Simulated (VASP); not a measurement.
# Li5Mg (P-62m) in VASP: notebook

One crystal, Li5Mg, is run at these levels: PBEsol; tasks: single point.

Program: VASP 6.6.1. These are calculated values, not measurements. Logs are shortened: lines on timing, memory, paths and dates and some standing lists are left out, and cuts for length are marked.

### Step 1. Starting point

Symmetry: P-62m, No. 189, hexagonal system. Conventional cell: a = 5.185 Å, b = 5.185 Å, c = 4.968 Å, α = 90.00°, β = 90.00°, γ = 120.00°. Li (site symmetry m2m) has 10 Li at 2.98 to 3.03 Å and 2 Mg at 3.02 Å as nearest neighbours. Li (site symmetry -6) is surrounded by 9 Li at 2.99 to 3.03 Å and 3 Mg at 2.99 Å. Mg (site symmetry -62m) is surrounded by 12 Li at 2.99 to 3.02 Å.

The cell comes from a database or a generator and needn't be the stable form of this composition.

### Step 2. Single point, PBEsol

INCAR reads:

```
  PREC = Accurate
  ENCUT = 520
  EDIFF = 1E-6
  ISMEAR = -1
  SIGMA = 0.1
  LREAL = F
  LASPH = T
  NELM = 100
  ALGO = Normal
  ISIF = 2
  LWAVE = F
  LCHARG = T
  GGA = PS
  LELF = T
  LVHAR = T
  NBANDS = 18
```

KPOINTS reads:

```
Automatic mesh
0
Gamma
  5 5 5
```

POSCAR reads:

```
Li5Mg
1.0
    5.1847167613      0.0000000000      0.0000000000
   -2.5923583807      4.4900963296      0.0000000000
    0.0000000000      0.0000000000      4.9675350103
Li Mg
5 1
Direct
    0.3322510000      0.0000000000      0.0000000000
    0.6666666667      0.3333333333      0.5000000000
    0.6677490000      0.6677490000      0.0000000000
    0.3333333333      0.6666666667      0.5000000000
    0.0000000000      0.3322510000      0.0000000000
    0.0000000000      0.0000000000      0.5000000000
```

Potentials or basis: VASP PAW PBE potentials, release 64 (Li_sv, Mg).

The run is started by

```
$ cat potpaw_PBE.64/Li_sv/POTCAR potpaw_PBE.64/Mg/POTCAR > POTCAR
$ mpirun -np 1 vasp_std > vasp.out
```

OUTCAR:

```text
PREC = Accurate
   ENCUT = 520
   EDIFF = 1E-6
   ISMEAR = -1
   LREAL = F
   LASPH = T
   NELM = 100
   ISIF = 2
   GGA = PS

 ion  position               nearest neighbor table
   1  0.332  0.000  0.000-   6 3.02   6 3.02
   2  0.667  0.333  0.500-   6 2.99   6 2.99   6 2.99
   3  0.668  0.668  0.000-   6 3.02   6 3.02
   4  0.333  0.667  0.500-   6 2.99   6 2.99   6 2.99
   5  0.000  0.332  0.000-   6 3.02   6 3.02
   6  0.000  0.000  0.500-   4 2.99   2 2.99   4 2.99   2 2.99   2 2.99   4 2.99   3 3.02   3 3.02
                             5 3.02   5 3.02   1 3.02   1 3.02

  LATTYP: Found a hexagonal cell.
 ALAT       =     5.1847167613
 C/A-ratio  =     0.9581111638

  Lattice vectors:

 A1 = (   5.1847167613,   0.0000000000,   0.0000000000)
 A2 = (  -2.5923583807,   4.4900963296,   0.0000000000)
 A3 = (   0.0000000000,   0.0000000000,   4.9675350103)

Analysis of symmetry for initial positions (statically):
=====================================================================
 Subroutine PRICEL returns:
 Original cell was already a primitive cell.

 Routine SETGRP: Setting up the symmetry group for a
 hexagonal supercell.

 Subroutine GETGRP returns: Found 12 space group operations
 (whereof 12 operations were pure point group operations)
 out of a pool of 24 trial point group operations.

The static configuration has the point symmetry D_3h.

Analysis of symmetry for dynamics (positions and initial velocities):
=====================================================================
 Subroutine PRICEL returns:
 Original cell was already a primitive cell.

 Routine SETGRP: Setting up the symmetry group for a
 hexagonal supercell.

 Subroutine GETGRP returns: Found 12 space group operations
 (whereof 12 operations were pure point group operations)
 out of a pool of 24 trial point group operations.

The dynamic configuration has the point symmetry D_3h.

 Subroutine INISYM returns: Found 12 space group operations
 (whereof 12 operations are pure point group operations),
 and found     1 'primitive' translations

----------------------------------------------------------------------------------------

                                     Primitive cell

  volume of cell :     115.6436

  direct lattice vectors                    reciprocal lattice vectors
     5.184716761  0.000000000  0.000000000     0.192874567  0.111356186  0.000000000
    -2.592358381  4.490096330  0.000000000     0.000000000  0.222712371  0.000000000
     0.000000000  0.000000000  4.967535010     0.000000000  0.000000000  0.201307086

  length of vectors
     5.184716761  5.184716677  4.967535010     0.222712367  0.222712371  0.201307086

  position of ions in fractional coordinates (direct lattice)
     0.332251000  0.000000000  0.000000000
     0.666666667  0.333333333  0.500000000
     0.667749000  0.667749000  0.000000000
     0.333333333  0.666666667  0.500000000
     0.000000000  0.332251000  0.000000000
     0.000000000  0.000000000  0.500000000

  ion indices of the primitive-cell ions
   primitive index   ion index
                 1           1
                 2           2
                 3           3
                 4           4
                 5           5
                 6           6

----------------------------------------------------------------------------------------

 KPOINTS: Automatic mesh

Automatic generation of k-mesh.
 Grid dimensions read from file:
 generate k-points for:    5    5    5

 Generating k-lattice:

  Cartesian coordinates                     Fractional coordinates (reciprocal lattice)
     0.038574913  0.022271237  0.000000000     0.200000000  0.000000000  0.000000000
     0.000000000  0.044542474  0.000000000     0.000000000  0.200000000  0.000000000
     0.000000000  0.000000000  0.040261417     0.000000000  0.000000000  0.200000000

  Length of vectors
     0.044542473  0.044542474  0.040261417

  Shift w.r.t. Gamma in fractional coordinates (k-lattice)
     0.000000000  0.000000000  0.000000000

 Subroutine IBZKPT returns following result:
 ===========================================

 Found     15 irreducible k-points:

 Following reciprocal coordinates:
            Coordinates               Weight
  0.000000  0.000000  0.000000      1.000000
  0.200000  0.000000  0.000000      6.000000
  0.400000 -0.000000  0.000000      6.000000
  0.200000  0.200000  0.000000      6.000000
  0.400000  0.200000  0.000000      6.000000
  0.000000  0.000000  0.200000      2.000000
  0.200000  0.000000  0.200000     12.000000
  0.400000 -0.000000  0.200000     12.000000
  0.200000  0.200000  0.200000     12.000000
  0.400000  0.200000  0.200000     12.000000
  0.000000  0.000000  0.400000      2.000000
  0.200000  0.000000  0.400000     12.000000
  0.400000 -0.000000  0.400000     12.000000
  0.200000  0.200000  0.400000     12.000000
  0.400000  0.200000  0.400000     12.000000
   k-points           NKPTS =     15   k-points in BZ     NKDIM =     15   number of bands    NBANDS=     18
   number of dos      NEDOS =    301   number of ions     NIONS =      6
   total plane-waves  NPLWV =  64000
   dimension x,y,z NGX =    40 NGY =   40 NGZ =   40
   dimension x,y,z NGXF=    80 NGYF=   80 NGZF=   80
   ions per type =               5   1
   NGX,Y,Z   is equivalent  to a cutoff of  12.83, 12.83, 13.39 a.u.
   NGXF,Y,Z  is equivalent  to a cutoff of  25.65, 25.65, 26.77 a.u.
 SYSTEM =  unknown system
   PREC   = accura    normal or accurate (medium, high low for compatibility)
   ISTART =      0    job   : 0-new  1-cont  2-samecut
   ICHARG =      2    charge: 1-file 2-atom 10-const
   ISPIN  =      1    spin polarized calculation?
   LNONCOLLINEAR =      F non collinear calculations
   LSORBIT =      F    spin-orbit coupling
   LASPH  =      T    aspherical Exc in radial PAW
   ENCUT  =  520.0 eV  38.22 Ry    6.18 a.u.   9.64  9.64  9.24*2*pi/ulx,y,z
   NELM   =    100;   NELMIN=  2; NELMDL= -5     # of ELM steps
   EDIFF  = 0.1E-05   stopping-criterion for ELM
   LREAL  =      F    real-space projection
   EDIFFG = 0.1E-04   stopping-criterion for IOM
   NSW    =      0    number of steps for IOM
   IBRION =     -1    ionic relax: 0-MD 1-quasi-New 2-CG
   NFREE  =      0    steps in history (QN), initial steepest desc. (CG)
   ISIF   =      2    stress and relaxation
   ISYM   =      2    0-nonsym 1-usesym 2-fastsym
   POTIM  = 0.5000    time-step for ionic-motion
   TEBEG  =    0.0;   TEEND  =   0.0 temperature during run
   PSTRESS=    0.0 pullay stress
   NELECT =      17.0000    total number of electrons
   NUPDOWN=      -1.0000    fix difference up-down
   EMIN   =  10.00;   EMAX   =-10.00  energy-range for DOS
   EFERMI =   0.00;   METHOD = LEGACY
   ISMEAR =    -1;   SIGMA  =   0.10  broadening in eV -4-tet -1-fermi 0-gaus
   EFERMI_NEDOS =   21; number of points for ismear=-14 and -15
   IALGO  =     38    algorithm
   IMIX   =      4    mixing-type and parameters
     AMIX     =   0.40;   BMIX     =  1.00
     AMIX_MAG =   1.60;   BMIX_MAG =  1.00
  volume/ion in A,a.u.               =      19.27       130.07
  Fermi-wavevector in a.u.,A,eV,Ry     =   0.864007  1.632736 10.156859  0.746508
  Thomas-Fermi vector in A             =   1.982041
   LORBIT       =      0    0 simple, 1 ext, 2 COOP (PROOUT), +10 PAW based schemes
   GGA     = PS    functional components
   LHFCALC =     F    Hartree Fock is set to
   AEXX    =    0.0000 exact exchange contribution
   IVDW    =     0    specifies the selected vdW correction
   LEPSILON=     F    determine dielectric tensor
   LRPA    =     F    only Hartree local field effects (RPA)
 non-spin polarized calculation
  energy-cutoff  :      520.00
  volume of cell :      115.64
 maximum number of plane-waves:      3138
 NGX is ok and might be reduce to    40
   NGX = 19   NGY = 19   NGZ = 19

 number of electron      17.0000018 magnetization

 Free energy of the ion-electron system (eV)
  ---------------------------------------------------
  ext. energy  EPLUGINS =         0.00000000
  ---------------------------------------------------
  free energy    TOTEN  =       -11.73292899 eV

  energy without entropy =      -11.66242494  energy(sigma->0) =      -11.69767696

 E-fermi :   1.1866     XC(G=0):  -7.5031

 val. band max:        1.0258000399   @ k =   0.2000   0.0000   0.0000
 cond. band min:       1.2682992955   @ k =   0.2000   0.0000   0.4000
 fundamental gap:      0.2424992556
 Fermi energy:         1.1865676480

 k-point     1 :       0.0000    0.0000    0.0000
  band No.  band energies     occupation
      1     -44.6071      2.00000
      2     -44.5879      2.00000
      3     -44.5879      2.00000
      4     -44.4809      2.00000
      5     -44.4690      2.00000
      6      -3.3069      2.00000
[... 10 lines left out ...]
     17       7.3153      0.00000
     18       7.3153      0.00000

 k-point     2 :       0.2000    0.0000    0.0000
  band No.  band energies     occupation
      1     -44.6050      2.00000
      2     -44.5892      2.00000
      3     -44.5887      2.00000
      4     -44.4799      2.00000
      5     -44.4700      2.00000
      6      -3.0862      2.00000
[... 10 lines left out ...]
     17       7.1636      0.00000
     18       7.2653      0.00000

 k-point     3 :       0.4000   -0.0000    0.0000
  band No.  band energies     occupation
      1     -44.5995      2.00000
      2     -44.5935      2.00000
      3     -44.5898      2.00000
      4     -44.4776      2.00000
      5     -44.4723      2.00000
      6      -2.4810      2.00000
[... 10 lines left out ...]
     17       7.0098      0.00000
     18       7.9637      0.00000

 k-point     4 :       0.2000    0.2000    0.0000
  band No.  band energies     occupation
      1     -44.6012      2.00000
      2     -44.5908      2.00000
      3     -44.5908      2.00000
      4     -44.4781      2.00000
      5     -44.4717      2.00000
      6      -2.6627      2.00000
[... 10 lines left out ...]
     17       7.6669      0.00000
     18       8.0924      0.00000

 k-point     5 :       0.4000    0.2000    0.0000
  band No.  band energies     occupation
      1     -44.5956      2.00000
      2     -44.5955      2.00000
      3     -44.5916      2.00000
      4     -44.4761      2.00000
      5     -44.4737      2.00000
      6      -2.1297      2.00000
[... 10 lines left out ...]
     17       7.3506      0.00000
     18       8.5805      0.00000

 k-point     6 :       0.0000    0.0000    0.2000
  band No.  band energies     occupation
      1     -44.6069      2.00000
      2     -44.5879      2.00000
      3     -44.5879      2.00000
      4     -44.4812      2.00000
      5     -44.4690      2.00000
      6      -3.1298      2.00000
[... 118 lines left out ...]
 k-point    12 :       0.2000    0.0000    0.4000
  band No.  band energies     occupation
      1     -44.6044      2.00000
      2     -44.5891      2.00000
      3     -44.5886      2.00000
      4     -44.4805      2.00000
      5     -44.4700      2.00000
      6      -2.4357      2.00000
[... 10 lines left out ...]
     17       7.3929      0.00000
     18       7.7573      0.00000

 k-point    13 :       0.4000   -0.0000    0.4000
  band No.  band energies     occupation
      1     -44.5992      2.00000
      2     -44.5933      2.00000
      3     -44.5897      2.00000
      4     -44.4780      2.00000
      5     -44.4724      2.00000
      6      -1.8249      2.00000
[... 10 lines left out ...]
     17       8.0615      0.00000
     18       9.2541      0.00000

 k-point    14 :       0.2000    0.2000    0.4000
  band No.  band energies     occupation
      1     -44.6008      2.00000
      2     -44.5908      2.00000
      3     -44.5906      2.00000
      4     -44.4786      2.00000
      5     -44.4718      2.00000
      6      -2.0055      2.00000
[... 10 lines left out ...]
     17       8.4204      0.00000
     18       8.8064      0.00000

 k-point    15 :       0.4000    0.2000    0.4000
  band No.  band energies     occupation
      1     -44.5955      2.00000
      2     -44.5952      2.00000
      3     -44.5915      2.00000
      4     -44.4765      2.00000
      5     -44.4739      2.00000
      6      -1.4810      2.00000
[... 10 lines left out ...]
     17       7.9803      0.00000
     18       9.2534      0.00000

------------------------ aborting loop because EDIFF is reached ----------------------------------------

  FORCE on cell =-STRESS in cart. coord.  units (eV):
  Direction    XX          YY          ZZ          XY          YZ          ZX
  --------------------------------------------------------------------------------------
  -------------------------------------------------------------------------------------
  Total        0.5203203      0.5203203      0.4735836     -0.0000000      0.0000000      0.0000000
  in kB        7.2087456      7.2087453      6.5612358     -0.0000000      0.0000000      0.0000000
  external PRESSURE =       6.9929089 kB  Pullay stress =       0.0000000 kB

 VOLUME and BASIS-vectors are now :
 -----------------------------------------------------------------------------
  energy-cutoff  :      520.00
  volume of cell :      115.64
      direct lattice vectors                 reciprocal lattice vectors
     5.184716761  0.000000000  0.000000000     0.192874567  0.111356186  0.000000000
    -2.592358381  4.490096330  0.000000000     0.000000000  0.222712371  0.000000000
     0.000000000  0.000000000  4.967535010     0.000000000  0.000000000  0.201307086

 POSITION                                       TOTAL-FORCE (eV/Angst)
 -----------------------------------------------------------------------------------
      1.72263      0.00000      0.00000         0.036770     -0.000000      0.000000
      2.59236      1.49670      2.48377        -0.000000      0.000000     -0.000000
      1.73104      2.99826      0.00000        -0.018385     -0.031844      0.000000
     -0.00000      2.99340      2.48377         0.000000     -0.000000     -0.000000
     -0.86131      1.49184      0.00000        -0.018385      0.031844     -0.000000
      0.00000      0.00000      2.48377         0.000000      0.000000     -0.000000
 -----------------------------------------------------------------------------------
    total drift:                               -0.000001     -0.000001      0.000000

  FREE ENERGIE OF THE ION-ELECTRON SYSTEM (eV)
  ---------------------------------------------------
  free  energy   TOTEN  =       -11.7329289859 eV

  energy  without entropy=      -11.6624249371  energy(sigma->0) =      -11.69767696
```

Wall time 27 s (1 thread of AMD EPYC 7R43 (Zen 3), shared host); peak memory 0.2 GiB.

What came out:

- Free energy: -11.7329 eV
- Largest force: 0.037 eV/Å
- Band gap on the k mesh: none (metal or under the smearing width)

Forces on the atoms (eV/Å):
```
Li   0.037  0.000  0.000
Li   0.000  0.000  0.000
Li  -0.018 -0.032  0.000
Li   0.000  0.000  0.000
Li  -0.018  0.032  0.000
Mg   0.000  0.000  0.000
```

Caveat: the cutoff is under 1.25 times the usual one of these potentials, so pressure, stress and relaxed cells hold a basis-set (Pulay) error; the PAW data sets were made with another functional, which shifts forces and pressure a little.

### Step 3. Single point, PBEsol

This run uses another cell than the first one, of 19.88 Å³/atom, 1.032 times its volume.

INCAR reads:

```
SYSTEM = Li5Mg
ALGO     = Normal         ! electronic algorithm
EDIFF    = 1E-6           ! SCF threshold, eV
ENCUT    = 520            ! plane-wave cutoff, eV
GGA      = PS             ! functional
ISIF     = 2              ! what is computed and relaxed
ISMEAR   = -1             ! smearing method
LASPH    = .TRUE.         ! aspherical terms in the spheres
LCHARG   = .FALSE.        ! write CHGCAR
LREAL    = .FALSE.        ! projectors in reciprocal space
LWAVE    = .FALSE.        ! write WAVECAR
NBANDS   = 18             ! bands
NELM     = 100            ! most SCF steps
PREC     = Accurate       ! precision mode
SIGMA    = 0.1            ! smearing width, eV
```

KPOINTS reads:

```
k-points
0
G
  5 5 5
  0 0 0
```

POSCAR, as its differences from that of step 2:

```diff
@@ -2,5 +2,5 @@
 1.0
-    5.1847167613      0.0000000000      0.0000000000
-   -2.5923583807      4.4900963296      0.0000000000
-    0.0000000000      0.0000000000      4.9675350103
+    5.2387281146      0.0000000000      0.0000000000
+   -2.6193640573      4.5368715327      0.0000000000
+    0.0000000000      0.0000000000      5.0192838909
 Li Mg
```

Potentials or basis: VASP PAW PBE potentials, release 64 (Li_sv, Mg).

The run is started by

```
$ cat potpaw_PBE.64/Li_sv/POTCAR potpaw_PBE.64/Mg/POTCAR > POTCAR
$ mpirun -np 1 vasp_std > vasp.out
```

Wall time 27 s (1 thread of AMD EPYC 7R43 (Zen 3), shared host); peak memory 0.2 GiB.

It converged, with:

- Free energy: -11.7448 eV
- Largest force: 0.023 eV/Å
- Band gap on the k mesh: none (metal or under the smearing width)

Forces on the atoms (eV/Å):
```
Li   0.023  0.000  0.000
Li   0.000  0.000  0.000
Li  -0.012 -0.020  0.000
Li   0.000  0.000  0.000
Li  -0.012  0.020  0.000
Mg   0.000  0.000  0.000
```

Levels at points of the mesh, in eV from the Fermi level:
```csv
k point,band 5,band 6,band 7,band 8,band 9,band 10,band 11,band 12
"(0.00, 0.00, 0.00)",-45.71,-4.44,-0.43,1.01,1.01,1.38,1.85,1.85
```

Caveat: the cutoff is under 1.25 times the usual one of these potentials, so pressure, stress and relaxed cells hold a basis-set (Pulay) error; the PAW data sets were made with another functional, which shifts forces and pressure a little.

### Step 4. Single point, PBEsol

This run uses another cell than the first one, of 20.49 Å³/atom, 1.063 times its volume.

INCAR reads:

```
SYSTEM = Li5Mg
PREC = Accurate ; ENCUT = 520
EDIFF = 1E-7 ; ISMEAR = -1
SIGMA = 0.1 ; LREAL = .FALSE.
LASPH = .TRUE. ; NELM = 80
ALGO = Normal ; ISIF = 2
LWAVE = .FALSE. ; LCHARG = .TRUE.
GGA = PS ; LELF = .TRUE.
LVHAR = .TRUE. ; NBANDS = 18
```

KPOINTS reads:

```
regular mesh
0
G
  5 5 5
  0 0 0
```

POSCAR, as its differences from that of step 3:

```diff
@@ -2,5 +2,5 @@
 1.0
-    5.2387281146      0.0000000000      0.0000000000
-   -2.6193640573      4.5368715327      0.0000000000
-    0.0000000000      0.0000000000      5.0192838909
+    5.2916481420      0.0000000000      0.0000000000
+   -2.6458240710      4.5827016198      0.0000000000
+    0.0000000000      0.0000000000      5.0699871599
 Li Mg
```

The run is started by

```
$ cat potpaw_PBE.64/Li_sv/POTCAR potpaw_PBE.64/Mg/POTCAR > POTCAR
$ mpirun -np 1 vasp_std > vasp.out
```

Wall time 37 s (1 thread of AMD EPYC 7R43 (Zen 3), shared host); peak memory 0.21 GiB.

The run converged. Its results:

```
Free energy            : -11.7442 eV
Largest force          : 0.012 eV/Å
Band gap on the k mesh : none (metal or under the smearing width)
```

Forces on the atoms (eV/Å):
```
Li   0.012  0.000  0.000
Li   0.000  0.000  0.000
Li  -0.006 -0.010  0.000
Li   0.000  0.000  0.000
Li  -0.006  0.010  0.000
Mg   0.000  0.000  0.000
```

Levels at points of the mesh, in eV from the Fermi level:
```
           k point  band 5  band 6  band 7  band 8  band 9  band 10  band 11  band 12
(0.00, 0.00, 0.00)  -45.77   -4.38   -0.41    1.00    1.00     1.32     1.81     1.81
```

Caveat: the cutoff is under 1.25 times the usual one of these potentials, so pressure, stress and relaxed cells hold a basis-set (Pulay) error; the PAW data sets were made with another functional, which shifts forces and pressure a little.

### Step 5. Overview

```tsv
cell	gap on the mesh (eV)	largest force (eV/Å)
P-62m, 19.27 Å³/atom	none	0.04
P-62m, 19.88 Å³/atom	none	0.02
P-62m, 20.49 Å³/atom	none	0.01
```

Alike in all rows: task single point; level PBEsol; potentials or basis VASP PAW PBE potentials, release 64 (Li_sv, Mg); no spin polarisation; k mesh 5 × 5 × 5; cutoff (eV) 520; smearing fermi-dirac 0.1 eV.

Every run on the cell as given and a fine mesh finds a metal.

Caveats: the cutoff is under 1.25 times the usual one of these potentials, so pressure, stress and relaxed cells hold a basis-set (Pulay) error; the PAW data sets were made with another functional, which shifts forces and pressure a little.

Total energies depend on the potentials used, so only differences within one code and one set of settings carry meaning.
